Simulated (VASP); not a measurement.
# LaTl3 in VASP: further runs, part 2 of 2

VASP 6.6.1.

## 6. Single point, PBEsol (equal xy, yz and zx shear strains of +2 %)

Input file INCAR:

```
SYSTEM = LaTl3
PREC = Accurate ; ENCUT = 500
EDIFF = 1E-6 ; ISMEAR = -1
SIGMA = 0.05 ; LREAL = .FALSE.
LASPH = .TRUE. ; NELM = 200
ALGO = Normal ; ISIF = 2
LWAVE = .FALSE. ; LCHARG = .FALSE.
GGA = PS ; NBANDS = 33
GGA_COMPAT = .FALSE. ; LMAXMIX = 6
```

Input file KPOINTS:

```
Automatic mesh
0
G
  8 8 8
  0 0 0
```

Input file POSCAR:

```
LaTl3
1.0
    4.7990000000      0.0479900000      0.0479900000
    0.0479900000      4.7990000000      0.0479900000
    0.0479900000      0.0479900000      4.7990000000
La Tl
1 3
Direct
    0.0000000000      0.0000000000      0.0000000000
    0.0000000000      0.5000000000      0.5000000000
    0.5000000000      0.0000000000      0.5000000000
    0.5000000000      0.5000000000      0.0000000000
```

Potentials or basis: VASP PAW PBE potentials, release 64 (La, Tl_d).

Launch:

```bash
$ cat potpaw_PBE.64/La/POTCAR potpaw_PBE.64/Tl_d/POTCAR > POTCAR
$ mpirun -np 1 vasp_std > vasp.out
```

OUTCAR:

```text
SYSTEM = LaTl3
   PREC = Accurate
   ENCUT = 500
   EDIFF = 1E-6
   ISMEAR = -1
   LREAL = .FALSE.
   LASPH = .TRUE.
   NELM = 200
   ISIF = 2
   GGA = PS

 ion  position               nearest neighbor table
   1  0.000  0.000  0.000-   2 3.36   3 3.36   2 3.36   4 3.36   3 3.36   4 3.36   2 3.43   2 3.43
                             3 3.43   4 3.43   3 3.43   4 3.43
   2  0.000  0.500  0.500-   1 3.36   4 3.36   1 3.36   3 3.36   3 3.36   4 3.36   1 3.43   1 3.43
                             3 3.43   4 3.43   4 3.43   3 3.43
   3  0.500  0.000  0.500-   1 3.36   4 3.36   2 3.36   4 3.36   1 3.36   2 3.36   1 3.43   4 3.43
                             2 3.43   4 3.43   1 3.43   2 3.43
   4  0.500  0.500  0.000-   2 3.36   3 3.36   1 3.36   3 3.36   1 3.36   2 3.36   1 3.43   3 3.43
                             2 3.43   3 3.43   2 3.43   1 3.43

  LATTYP: Found a trigonal (rhomboedric) cell.
 ALAT       =     4.7994798760
 COS(alpha) =     0.0200959808

  Lattice vectors:

 A1 = (   4.7990000000,   0.0479900000,   0.0479900000)
 A2 = (   0.0479900000,   4.7990000000,   0.0479900000)
 A3 = (   0.0479900000,   0.0479900000,   4.7990000000)

Analysis of symmetry for initial positions (statically):
=====================================================================
 Subroutine PRICEL returns:
 Original cell was already a primitive cell.

 Routine SETGRP: Setting up the symmetry group for a
 trigonal (rhombohedral) supercell.

 Subroutine GETGRP returns: Found 12 space group operations
 (whereof 12 operations were pure point group operations)
 out of a pool of 12 trial point group operations.

The static configuration has the point symmetry D_3d.

Analysis of symmetry for dynamics (positions and initial velocities):
=====================================================================
 Subroutine PRICEL returns:
 Original cell was already a primitive cell.

[... 127 lines left out ...]
   EFERMI_NEDOS =   21; number of points for ismear=-14 and -15
   IALGO  =     38    algorithm
   IMIX   =      4    mixing-type and parameters
     AMIX     =   0.40;   BMIX     =  1.00
     AMIX_MAG =   1.60;   BMIX_MAG =  1.00
  volume/ion in A,a.u.               =      27.62       186.41
  Fermi-wavevector in a.u.,A,eV,Ry     =   1.256871  2.375141 21.493445  1.579724
  Thomas-Fermi vector in A             =   2.390557
   LORBIT       =      0    0 simple, 1 ext, 2 COOP (PROOUT), +10 PAW based schemes
   GGA     = PS    functional components
   LHFCALC =     F    Hartree Fock is set to
   AEXX    =    0.0000 exact exchange contribution
   IVDW    =     0    specifies the selected vdW correction
   LEPSILON=     F    determine dielectric tensor
   LRPA    =     F    only Hartree local field effects (RPA)
 non-spin polarized calculation
  energy-cutoff  :      500.00
  volume of cell :      110.49
 maximum number of plane-waves:      2842
   NGX = 17   NGY = 17   NGZ = 17

 number of electron      50.0000024 magnetization

 Free energy of the ion-electron system (eV)
  ---------------------------------------------------
  ext. energy  EPLUGINS =         0.00000000
  ---------------------------------------------------
  free energy    TOTEN  =       -14.85062349 eV

  energy without entropy =      -14.82949678  energy(sigma->0) =      -14.84006014

 E-fermi :   7.7716     XC(G=0): -10.6773

 val. band max:        7.7711199516   @ k =  -0.2500   0.1250   0.0000
 cond. band min:       7.8038526757   @ k =  -0.1250   0.3750   0.1250
 fundamental gap:      0.0327327241
 Fermi energy:         7.7715539692

 k-point     1 :       0.0000    0.0000    0.0000
  band No.  band energies     occupation
      1     -24.9362      2.00000
      2      -8.6774      2.00000
      3      -8.6774      2.00000
      4      -8.6667      2.00000
      5      -3.9994      2.00000
      6      -3.9741      2.00000
[... 853 lines left out ...]
     32       9.9448      0.00000
     33      10.0308      0.00000

 [... further k-points ...]

------------------------ aborting loop because EDIFF is reached ----------------------------------------

  FORCE on cell =-STRESS in cart. coord.  units (eV):
  Direction    XX          YY          ZZ          XY          YZ          ZX
  --------------------------------------------------------------------------------------
  -------------------------------------------------------------------------------------
  Total       -0.1208662     -0.1208662     -0.1208662     -0.4535082     -0.4535082     -0.4535082
  in kB       -1.7526393     -1.7526393     -1.7526393     -6.5761685     -6.5761685     -6.5761685
  external PRESSURE =      -1.7526393 kB  Pullay stress =       0.0000000 kB

 VOLUME and BASIS-vectors are now :
 -----------------------------------------------------------------------------
  energy-cutoff  :      500.00
  volume of cell :      110.49
      direct lattice vectors                 reciprocal lattice vectors
     4.799000000  0.047990000  0.047990000     0.208418016 -0.002063545 -0.002063545
     0.047990000  4.799000000  0.047990000    -0.002063545  0.208418016 -0.002063545
     0.047990000  0.047990000  4.799000000    -0.002063545 -0.002063545  0.208418016

 POSITION                                       TOTAL-FORCE (eV/Angst)
 -----------------------------------------------------------------------------------
      0.00000      0.00000      0.00000        -0.000000      0.000000     -0.000000
      0.04799      2.42350      2.42350         0.000000      0.000000      0.000000
      2.42350      0.04799      2.42350        -0.000000     -0.000000     -0.000000
      2.42350      2.42350      0.04799         0.000000     -0.000000     -0.000000
 -----------------------------------------------------------------------------------
    total drift:                                0.000000      0.000000      0.000000

  FREE ENERGIE OF THE ION-ELECTRON SYSTEM (eV)
  ---------------------------------------------------
  free  energy   TOTEN  =       -14.8506234936 eV

  energy  without entropy=      -14.8294967806  energy(sigma->0) =      -14.84006014
```

OSZICAR:

```text
N       E                     dE             d eps       ncg     rms          rms(c)
DAV:   1     0.467004744436E+03    0.46700E+03   -0.21672E+04  4490   0.196E+03
DAV:   2     0.369176641952E+02   -0.43009E+03   -0.37136E+03  4900   0.364E+02
DAV:   3    -0.116593699801E+02   -0.48577E+02   -0.46303E+02  4681   0.135E+02
DAV:   4    -0.153633624705E+02   -0.37040E+01   -0.34759E+01  7434   0.307E+01
DAV:   5    -0.154931712160E+02   -0.12981E+00   -0.12903E+00  5953   0.481E+00    0.545E+00
DAV:   6    -0.149027439925E+02    0.59043E+00   -0.22939E+00  6276   0.825E+00    0.382E+00
DAV:   7    -0.148594190643E+02    0.43325E-01   -0.17142E-01  6762   0.267E+00    0.225E+00
DAV:   8    -0.148492123258E+02    0.10207E-01   -0.41619E-02  6258   0.120E+00    0.200E-01
DAV:   9    -0.148497950220E+02   -0.58270E-03   -0.49924E-03  7761   0.438E-01    0.110E-01
DAV:  10    -0.148503361895E+02   -0.54117E-03   -0.14448E-03  6524   0.141E-01    0.734E-02
DAV:  11    -0.148506191760E+02   -0.28299E-03   -0.15576E-03  6664   0.130E-01    0.156E-02
DAV:  12    -0.148506234038E+02   -0.42278E-05   -0.12804E-04  6764   0.446E-02    0.108E-02
DAV:  13    -0.148506235060E+02   -0.10219E-06   -0.26765E-05  6698   0.252E-02    0.275E-03
DAV:  14    -0.148506234936E+02    0.12361E-07   -0.19161E-06  4986   0.770E-03
   1 F= -.14850623E+02 E0= -.14840060E+02  d E =-.211267E-01
```

stdout:

```text
POSCAR found type information on POSCAR LaTl
 POSCAR found :  2 types and       4 ions
 scaLAPACK will be used
 -----------------------------------------------------------------------------
|                                                                             |
|                                                                             |
|     You enforced a specific xc type in the INCAR file but a different       |
|     I HOPE YOU KNOW WHAT YOU ARE DOING!                                     |
|                                                                             |
 -----------------------------------------------------------------------------

 LDA part: xc-table for (Slater+PW92), standard interpolation
 POSCAR, INCAR and KPOINTS ok, starting setup
 FFT: planning ... GRIDC
 FFT: planning ... GRID_SOFT
 FFT: planning ... GRID
 WAVECAR not read
 entering main loop
```

Wall time 4.1 min (1 thread of Oxide Virtual Turin-like, shared host); peak memory 0.33 GiB.

Results:

- Free energy: -14.8506 eV
- Pressure: -0.2 GPa
- Band gap on the k mesh: zero (bands 25 and 26 overlap by 1.50 eV)

Caveat: the cell differs from its parent crystal (equal xy, yz and zx shear strains of +2 %); the PAW data sets were made with another functional, which shifts forces and pressure a little; spin-orbit coupling is left out, which moves the levels of the heavy elements.

## 7. Overview

| cell | cutoff (eV) | gap on the mesh (eV) | pressure (GPa) |
| --- | --- | --- | --- |
| a = 4.895, b = 4.895, c = 4.799 Å, 4 atoms | 520 | none | -2.1 |
| a = 4.799 Å, angles 91.1°, 4 atoms | 500 | none | -0.2 |
| a = 4.799 Å, angles 90.6°, 4 atoms | 500 | none | -0.2 |
| a = 4.799 Å, angles 89.4°, 4 atoms | 500 | none | -0.2 |
| a = 4.799 Å, angles 88.8°, 4 atoms | 500 | none | -0.2 |

Alike in all rows: task single point; level PBEsol; potentials or basis VASP PAW PBE potentials, release 64 (La, Tl_d); no spin polarisation; k mesh 8 × 8 × 8; smearing fermi-dirac 0.05 eV.

Caveats: the PAW data sets were made with another functional, which shifts forces and pressure a little; spin-orbit coupling is left out, which moves the levels of the heavy elements.

Total energies depend on the potentials used, so only differences within one code and one set of settings carry meaning.

The gap in the log of VASP goes by the Fermi energy; the results here count the filled bands.